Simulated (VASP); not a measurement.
## Gap of In2O3, level by level

Which functional reproduces the measured band gap of In2O3, and what does it cost? The levels: LDA, r2SCAN, TB-mBJ, BLYP, SCAN, HSE06, LDA + SOC and TB-mBJ + SOC. LASPH is on for some levels and off for others; the table marks which. The start is a cell from a database of measured crystal structures.

Program: VASP 6.6.1. Level of theory: LDA; plane waves and PAW (In_d, O), in the first sound run; inputs show where later runs differ. Results are calculated unless marked as measured.

**What experiment says.**

For In2O3, rhombohedral (corundum-type), from the matched diffraction card and hexagonal indexing (hydrothermally grown microspheres, annealed at 400 C), “Fabrication and performance enhancement of an In2O3/BiVO4 heterojunction for N-butanol gas sensing applications” (2024, pmc:11650617) gives, by UV-visible absorption, Tauc-type extrapolation: band gap (optical gap from linear extrapolation of the absorption edge) 3.08 eV [Tauc-type extrapolation of powder absorption edge; transition type (direct or indirect) …].

### Step 1. Starting point

It takes space group R-3c (No. 167, trigonal). The conventional cell has a = 5.487 Å, b = 5.487 Å, c = 14.510 Å, α = 90.00°, β = 90.00°, γ = 120.00°. Nearest to In lie 6 O at 2.12 to 2.26 Å. Nearest to O lie 4 In at 2.12 to 2.26 Å. Farther neighbours and most contacts between anions are not listed.

### Step 2. Bands with LDA, k 3×3×3

The mesh alone shows little of the dispersion and can miss band extrema, so KPOINTS_OPT adds a path through the symmetry points after the self-consistent cycle. LDA, the lowest rung, knows the local density alone.

Contents of INCAR:

```
SYSTEM = In2O3
PREC = Accurate
ENCUT = 520
EDIFF = 1E-06
NELM = 100
ISMEAR = 0
SIGMA = 0.02
LREAL = .FALSE.
ALGO = Normal
GGA = CA
NBANDS = 68
LORBIT = 11
LWAVE = .FALSE.
LCHARG = .FALSE.
KPAR = 2
NCORE = 4
```

Contents of POSCAR:

```
In2O3
1.0
    2.7435000000      1.5839604635      4.8366666667
   -2.7435000000      1.5839604635      4.8366666667
    0.0000000000     -3.1679209270      4.8366666667
In O
4 6
Direct
    0.3573100000      0.3573100000      0.3573100000
    0.1426900000      0.1426900000      0.1426900000
    0.6426900000      0.6426900000      0.6426900000
    0.8573100000      0.8573100000      0.8573100000
    0.5480000000      0.9520000000      0.2500000000
    0.2500000000      0.5480000000      0.9520000000
    0.9520000000      0.2500000000      0.5480000000
    0.4520000000      0.0480000000      0.7500000000
    0.7500000000      0.4520000000      0.0480000000
    0.0480000000      0.7500000000      0.4520000000
```

Contents of KPOINTS:

```
Automatic mesh
0
Gamma
3 3 3
0 0 0
```

Contents of KPOINTS_OPT:

```
Line mode
12
Line-mode
Reciprocal
  0.00000000   0.00000000   0.00000000 GAMMA
  0.50000000   0.00000000   0.00000000 L

  0.50000000   0.00000000   0.00000000 L
  0.50000000   0.23816651  -0.23816651 B1

  0.76183349   0.50000000   0.23816651 B
  0.50000000   0.50000000   0.50000000 Z

  0.50000000   0.50000000   0.50000000 Z
  0.00000000   0.00000000   0.00000000 GAMMA

  0.00000000   0.00000000   0.00000000 GAMMA
  0.36908326   0.00000000  -0.36908326 X

  0.63091674   0.36908326   0.00000000 Q
  0.50000000   0.50000000   0.00000000 F

  0.50000000   0.50000000   0.00000000 F
  0.63091674   0.63091674   0.23816651 P1

  0.63091674   0.63091674   0.23816651 P1
  0.50000000   0.50000000   0.50000000 Z

  0.50000000   0.00000000   0.00000000 L
  0.76183349   0.36908326   0.36908326 P
```

The projector-augmented-wave data sets are In_d and O (PBE family, release 64).

Command:

```
mpirun -np 8 vasp_std
```

Log:

```text
[banner, memory and clock lines left out]
running    8 mpi-ranks, on    1 nodes
 distrk:  each k-point on    4 cores,    2 groups
 distr:  one band on    4 cores,    1 groups

 POSCAR found type information on POSCAR InO
 POSCAR found :  2 types and      10 ions
|                                                                             |
|               ----> ADVICE to this user running VASP <----                  |
|                                                                             |
|     You enforced a specific xc type in the INCAR file but a different       |
|     [... a line on the potential file left out ...]
|     I HOPE YOU KNOW WHAT YOU ARE DOING!                                     |
|                                                                             |

 LDA part: xc-table for (Slater(with rela. corr.)+CA(PZ))
 , standard interpolation
 POSCAR, INCAR and KPOINTS ok, starting setup
 FFT: planning ... GRIDC
 FFT: planning ... GRID_SOFT
 FFT: planning ... GRID
 WAVECAR not read
 entering main loop
       N       E                     dE             d eps       ncg     rms          rms(c)
DAV:   1     0.119386430672E+04    0.11939E+04   -0.38125E+04   876   0.187E+03
DAV:   2     0.178492794469E+03   -0.10154E+04   -0.92185E+03   832   0.526E+02
DAV:   3    -0.556245006922E+02   -0.23412E+03   -0.22321E+03   888   0.222E+02
DAV:   4    -0.724569374251E+02   -0.16832E+02   -0.16609E+02   976   0.677E+01
DAV:   5    -0.729268527592E+02   -0.46992E+00   -0.46935E+00  1000   0.112E+01    0.232E+01
DAV:   6    -0.640663478376E+02    0.88605E+01   -0.19622E+01  1224   0.514E+01    0.157E+01
DAV:   7    -0.640306972383E+02    0.35651E-01   -0.28438E+00   872   0.868E+00    0.409E+00
DAV:   8    -0.639302080968E+02    0.10049E+00   -0.24413E-01  1188   0.232E+00    0.221E+00
DAV:   9    -0.638927318057E+02    0.37476E-01   -0.21873E-02  1232   0.206E+00    0.553E-01
DAV:  10    -0.638892358899E+02    0.34959E-02   -0.13834E-02  1192   0.104E+00    0.101E-01
DAV:  11    -0.638894022159E+02   -0.16633E-03   -0.13020E-03  1064   0.208E-01    0.625E-02
DAV:  12    -0.638894166237E+02   -0.14408E-04   -0.72283E-05  1336   0.891E-02    0.569E-02
DAV:  13    -0.638894072287E+02    0.93950E-05   -0.19140E-05  1124   0.303E-02    0.122E-02
DAV:  14    -0.638894071171E+02    0.11161E-06   -0.35990E-06   776   0.114E-02
   1 F= -.63889407E+02 E0= -.63889407E+02  d E =-.184132E-40
 Start KPOINTS_OPT (optional k-point list driver)
k-point batch [1-6\108]
       N       E                     dE             ncg
DAV:   1     0.575726222267E+04    0.30009E+04      860
DAV:   2    -0.219700196359E+03   -0.59770E+04      824
DAV:   3    -0.157337720116E+04   -0.13537E+04      876
DAV:   4    -0.167660199570E+04   -0.10322E+03     1016
DAV:   5    -0.167964141107E+04   -0.30394E+01     1040
DAV:   6    -0.167979954189E+04   -0.15813E+00     1200
DAV:   7    -0.167980305146E+04   -0.35096E-02     1160
DAV:   8    -0.167980313728E+04   -0.85820E-04     1208
DAV:   9    -0.167980313954E+04   -0.22604E-05      900
DAV:  10    -0.167980313966E+04   -0.11753E-06      632
[...]
k-point batch [103-108\108]
       N       E                     dE             ncg
DAV:   1     0.581060221142E+04   -0.75668E+04      908
DAV:   2    -0.172520225013E+03   -0.59831E+04      816
DAV:   3    -0.158386841650E+04   -0.14113E+04      912
DAV:   4    -0.169078384290E+04   -0.10692E+03      976
DAV:   5    -0.169403315236E+04   -0.32493E+01     1048
DAV:   6    -0.169418342984E+04   -0.15028E+00     1140
DAV:   7    -0.169418640017E+04   -0.29703E-02     1180
DAV:   8    -0.169418646968E+04   -0.69509E-04     1124
DAV:   9    -0.169418647192E+04   -0.22385E-05      912
DAV:  10    -0.169418647207E+04   -0.15393E-06      576
```

Elapsed: 2.2 min, on 8 MPI ranks of AMD EPYC 7R43, shared host; peak memory 1.4 GiB.

The logs omit lines about the potential files and the build; timing stands in the text.

From OUTCAR (step 2):

```text
ion  position               nearest neighbor table
   1  0.357  0.357  0.357-   9 2.12   8 2.12  10 2.12   7 2.26   6 2.26   5 2.26   2 3.11   3 3.24
                             3 3.24   3 3.24   2 3.61   2 3.61   2 3.61   4 3.99   4 3.99   4 3.99
   2  0.143  0.143  0.143-  10 2.12   8 2.12   9 2.12   7 2.26   6 2.26   5 2.26   1 3.11   4 3.24
                             4 3.24   4 3.24   1 3.61   1 3.61   1 3.61   3 3.99   3 3.99   3 3.99
   3  0.643  0.643  0.643-   6 2.12   5 2.12   7 2.12   9 2.26  10 2.26   8 2.26   4 3.11   1 3.24
                             1 3.24   1 3.24   4 3.61   4 3.61   4 3.61   2 3.99   2 3.99   2 3.99
   4  0.857  0.857  0.857-   7 2.12   5 2.12   6 2.12   9 2.26  10 2.26   8 2.26   3 3.11   2 3.24
                             2 3.24   2 3.24   3 3.61   3 3.61   3 3.61   1 3.99   1 3.99   1 3.99
   5  0.548  0.952  0.250-   3 2.12   4 2.12   1 2.26   2 2.26
   6  0.250  0.548  0.952-   3 2.12   4 2.12   1 2.26   2 2.26
   7  0.952  0.250  0.548-   4 2.12   3 2.12   1 2.26   2 2.26
   8  0.452  0.048  0.750-   1 2.12   2 2.12   3 2.26   4 2.26
   9  0.750  0.452  0.048-   1 2.12   2 2.12   3 2.26   4 2.26
  10  0.048  0.750  0.452-   2 2.12   1 2.12   3 2.26   4 2.26

  LATTYP: Found a trigonal (rhomboedric) cell.
 ALAT       =     5.7817875648
 COS(alpha) =     0.5496857780

 Subroutine GETGRP returns: Found 12 space group operations
 (whereof  6 operations were pure point group operations)

The static configuration has the point symmetry S_6 .
 The point group associated with its full space group is D_3d.

 Found      6 irreducible k-points:

   k-points           NKPTS =      6   k-points in BZ     NKDIM =      6   number of bands    NBANDS=     68

   dimension x,y,z NGX =    48 NGY =   48 NGZ =   48
   dimension x,y,z NGXF=    96 NGYF=   96 NGZF=   96

   ENCUT  =  520.0 eV  38.22 Ry    6.18 a.u.  10.75 10.75 10.75*2*pi/ulx,y,z

   NELECT =      88.0000    total number of electrons

 k-points in reciprocal lattice and weights: Automatic mesh
   0.00000000  0.00000000  0.00000000       0.037
   0.33333333 -0.00000000  0.00000000       0.222
   0.33333333  0.33333333  0.00000000       0.222
  -0.33333333  0.33333333  0.00000000       0.222
   0.33333333  0.33333333  0.33333333       0.074
  -0.33333333  0.33333333  0.33333333       0.222

 average (electrostatic) potential at core
       1 -92.9099       2 -92.9099       3 -92.9099       4 -92.9099       5 -67.7014
       6 -67.7014       7 -67.7014       8 -67.7014       9 -67.7014      10 -67.7014

 E-fermi :   5.4382

 k-point     1 :       0.0000    0.0000    0.0000
  band No.  band energies     occupation
    ...
     40       4.8738      2.00000
     41       4.9713      2.00000
     42       4.9713      2.00000
     43       5.2062      2.00000
     44       5.2062      2.00000
     45       6.4502      0.00000
     46      10.6571      0.00000
     47      11.3506      0.00000
     48      12.4199      0.00000
     49      14.2838      0.00000
    ...

 k-point     2 :       0.3333   -0.0000    0.0000
  band No.  band energies     occupation
    ...
     40       4.5925      2.00000
     41       4.6213      2.00000
     42       4.7065      2.00000
     43       5.1089      2.00000
     44       5.2507      2.00000
     45       8.7560      0.00000
     46      10.9835      0.00000
     47      11.1534      0.00000
     48      11.4355      0.00000
     49      12.9119      0.00000
    ...

 k-point     3 :       0.3333    0.3333    0.0000
  band No.  band energies     occupation
    ...
     40       4.7255      2.00000
     41       4.7264      2.00000
     42       4.7796      2.00000
     43       4.9654      2.00000
     44       5.1844      2.00000
     45       9.1544      0.00000
     46      11.0847      0.00000
     47      11.3991      0.00000
     48      11.8907      0.00000
     49      12.8497      0.00000
    ...

  Total       -1.7055689     -1.7055689     -2.1595167      0.0000000      0.0000000      0.0000000
  in kB      -21.6687144    -21.6687144    -27.4359777      0.0000000      0.0000000      0.0000000
  external PRESSURE =     -23.5911355 kB  Pullay stress =       0.0000000 kB

  energy-cutoff  :      520.00
  volume of cell :      126.11
      direct lattice vectors                 reciprocal lattice vectors
     2.743500000  1.583960463  4.836666667     0.182248952  0.105221482  0.068917988
    -2.743500000  1.583960463  4.836666667    -0.182248952  0.105221482  0.068917988
     0.000000000 -3.167920927  4.836666667     0.000000000 -0.210442963  0.068917988

 POSITION                                       TOTAL-FORCE (eV/Angst)
 -----------------------------------------------------------------------------------
      0.00000      0.00000      5.18457         0.000000      0.000000     -0.100965
      0.00000      0.00000      2.07043         0.000000      0.000000      0.100965
      0.00000      0.00000      9.32543         0.000000      0.000000      0.100965
      0.00000      0.00000     12.43957         0.000000      0.000000     -0.100965
     -1.10837      1.58396      8.46417        -0.175012      0.000000      0.000000
     -0.81756     -1.75186      8.46417         0.087506     -0.151565      0.000000
      1.92594      0.16790      8.46417         0.087506      0.151565      0.000000
      1.10837     -1.58396      6.04583         0.175012      0.000000      0.000000
      0.81756      1.75186      6.04583        -0.087506      0.151565      0.000000
     -1.92594     -0.16790      6.04583        -0.087506     -0.151565      0.000000
 -----------------------------------------------------------------------------------
    total drift:                                0.000000     -0.000000      0.000000

  FREE ENERGIE OF THE ION-ELECTRON SYSTEM (eV)
  ---------------------------------------------------
  free  energy   TOTEN  =       -63.8894071171 eV

  energy  without entropy=      -63.8894071171  energy(sigma->0) =      -63.88940712

 total charge
# of ion       s       p       d       tot
------------------------------------------
    1        0.657   0.680  10.078  11.415
    2        0.657   0.680  10.078  11.415
    3        0.657   0.680  10.078  11.415
    4        0.657   0.680  10.078  11.415
    5        1.550   3.424   0.000   4.974
    6        1.550   3.424   0.000   4.974
    7        1.550   3.424   0.000   4.974
    8        1.550   3.424   0.000   4.974
    9        1.550   3.424   0.000   4.974
   10        1.550   3.424   0.000   4.974
--------------------------------------------------
tot         11.927  23.266  40.311  75.504

[... 3 further parts left out ...]
```

Spin-orbit coupling is off here; with elements this heavy it splits and shifts levels by tenths of an eV or more. The PAW data sets were made with PBE, though LDA sets exist; this is a small mismatch. At this level the cell is under a tension of 2.4 GPa, so at these settings it is away from equilibrium.

Numbers from this step:

```
SCF cycles                        : 14
electrons                         : 88
bands                             : 68
irreducible k-points              : 6
symmetry operations               : 12
free energy (TOTEN)               : -63.8894 eV
Fermi energy                      : 5.438 eV
pressure                          : -2.359 GPa
metallic                          : no
least gap on mesh and path        : 1.198 eV
least direct gap on mesh and path : 1.244 eV
valence top at k                  : 0.3182, 0, 0
conduction bottom at k            : 0, 0, 0
least direct gap at k             : 0, 0, 0
```

Electronic bands along the path, in eV, zero at the valence-band top; v1 is the highest filled band, c1 the lowest empty one:

| point | v4 | v3 | v2 | v1 | c1 | c2 | c3 | c4 |
| --- | --- | --- | --- | --- | --- | --- | --- | --- |
| Γ | -0.28 | -0.28 | -0.05 | -0.05 | 1.20 | 5.40 | 6.10 | 7.17 |
| 0.45 of the way | -0.38 | -0.34 | -0.19 | -0.02 | 2.59 | 5.87 | 5.89 | 6.67 |
| L | -0.78 | -0.78 | -0.07 | -0.07 | 4.87 | 4.87 | 5.74 | 5.74 |
| 0.55 of the way | -0.35 | -0.35 | -0.12 | -0.12 | 5.05 | 5.05 | 5.81 | 5.81 |
| B1 | -0.36 | -0.36 | -0.16 | -0.16 | 5.47 | 5.47 | 5.80 | 5.80 |
| jump to B | -0.36 | -0.36 | -0.16 | -0.16 | 5.47 | 5.47 | 5.80 | 5.80 |
| 0.45 of the way | -0.56 | -0.56 | -0.22 | -0.22 | 4.92 | 4.92 | 6.60 | 6.60 |
| Z | -0.20 | -0.20 | -0.20 | -0.20 | 4.32 | 4.32 | 7.03 | 7.03 |
| 0.55 of the way | -0.22 | -0.22 | -0.07 | -0.07 | 2.42 | 5.30 | 6.28 | 7.23 |
| Γ | -0.28 | -0.28 | -0.05 | -0.05 | 1.20 | 5.40 | 6.10 | 7.17 |
| 0.55 of the way | -0.52 | -0.15 | -0.14 | 0.00 | 3.47 | 5.60 | 5.99 | 6.35 |
| X | -0.46 | -0.27 | -0.22 | -0.07 | 5.19 | 5.41 | 5.63 | 6.09 |
| jump to Q | -0.46 | -0.27 | -0.22 | -0.07 | 5.19 | 5.41 | 5.63 | 6.09 |
| 0.45 of the way | -0.54 | -0.31 | -0.15 | -0.05 | 5.13 | 5.41 | 6.13 | 6.25 |
| F | -0.56 | -0.35 | -0.09 | -0.04 | 5.10 | 5.41 | 6.35 | 6.44 |
| 0.45 of the way | -0.53 | -0.35 | -0.14 | -0.06 | 5.17 | 5.45 | 6.10 | 6.49 |
| P1 | -0.40 | -0.39 | -0.32 | -0.11 | 5.36 | 5.53 | 5.64 | 6.48 |
| 0.55 of the way | -0.53 | -0.40 | -0.28 | -0.17 | 4.67 | 4.67 | 6.76 | 6.88 |
| Z | -0.20 | -0.20 | -0.20 | -0.20 | 4.32 | 4.32 | 7.03 | 7.03 |
| jump to L | -0.78 | -0.78 | -0.07 | -0.07 | 4.87 | 4.87 | 5.74 | 5.74 |
| 0.55 of the way | -0.61 | -0.25 | -0.22 | -0.17 | 5.07 | 5.19 | 5.58 | 6.16 |
| P | -0.40 | -0.39 | -0.32 | -0.11 | 5.36 | 5.53 | 5.64 | 6.48 |

Of the projections kept (In, O), the largest for each band there; the rest of the weight can lie on other orbitals:

| point | v4 | v3 | v2 | v1 | c1 | c2 | c3 | c4 |
| --- | --- | --- | --- | --- | --- | --- | --- | --- |
| Γ | O 0.92 | O 0.92 | O 0.86 | O 0.86 | In 0.64 | In 0.69 | In 0.65 | O 0.54 |
| L | O 0.84 | O 0.84 | O 0.91 | O 0.91 | O 0.57 | O 0.57 | In 0.65 | In 0.65 |
| B1 | O 0.88 | O 0.88 | O 0.89 | O 0.89 | In 0.52 | In 0.52 | O 0.54 | O 0.54 |
| B | O 0.88 | O 0.88 | O 0.89 | O 0.89 | In 0.52 | In 0.52 | O 0.54 | O 0.54 |
| Z | O 0.90 | O 0.90 | O 0.90 | O 0.90 | O 0.54 | O 0.54 | In 0.57 | In 0.57 |
| Γ | O 0.92 | O 0.92 | O 0.86 | O 0.86 | In 0.64 | In 0.69 | In 0.65 | O 0.54 |

Force by atom:

| atom | x (eV/Å) | y (eV/Å) | z (eV/Å) | size |
| --- | --- | --- | --- | --- |
| In1 | 0.000 | 0.000 | -0.101 | 0.101 |
| In2 | 0.000 | 0.000 | 0.101 | 0.101 |
| In3 | 0.000 | 0.000 | 0.101 | 0.101 |
| In4 | 0.000 | 0.000 | -0.101 | 0.101 |
| O5 | -0.175 | 0.000 | 0.000 | 0.175 |
| O6 | 0.088 | -0.152 | 0.000 | 0.175 |
| O7 | 0.088 | 0.152 | 0.000 | 0.175 |
| O8 | 0.175 | 0.000 | 0.000 | 0.175 |
| O9 | -0.088 | 0.152 | 0.000 | 0.175 |
| O10 | -0.088 | -0.152 | 0.000 | 0.175 |

The gap is 1.20 eV, indirect.

[end of part 1 of 5]

[Lines on the potential files, build, host, timing and source positions are cut from VASP's logs without a mark.]

[Logs are printed without paths, hosts, clocks, repeated set-up lines and the standing remarks that a program may print on its own settings, such as how far it seeks lower states.]

[Hosts, paths, dates, database ids (printed as entryN), source tags and the programs' standing remarks are cut or masked in the printed files.]

[A measured line is paired with the nearest computed mode of its activity, which favours agreement.]

[In band tables of VASP the shares of atoms and orbitals are scaled to a sum of 1 inside the atoms' spheres.]
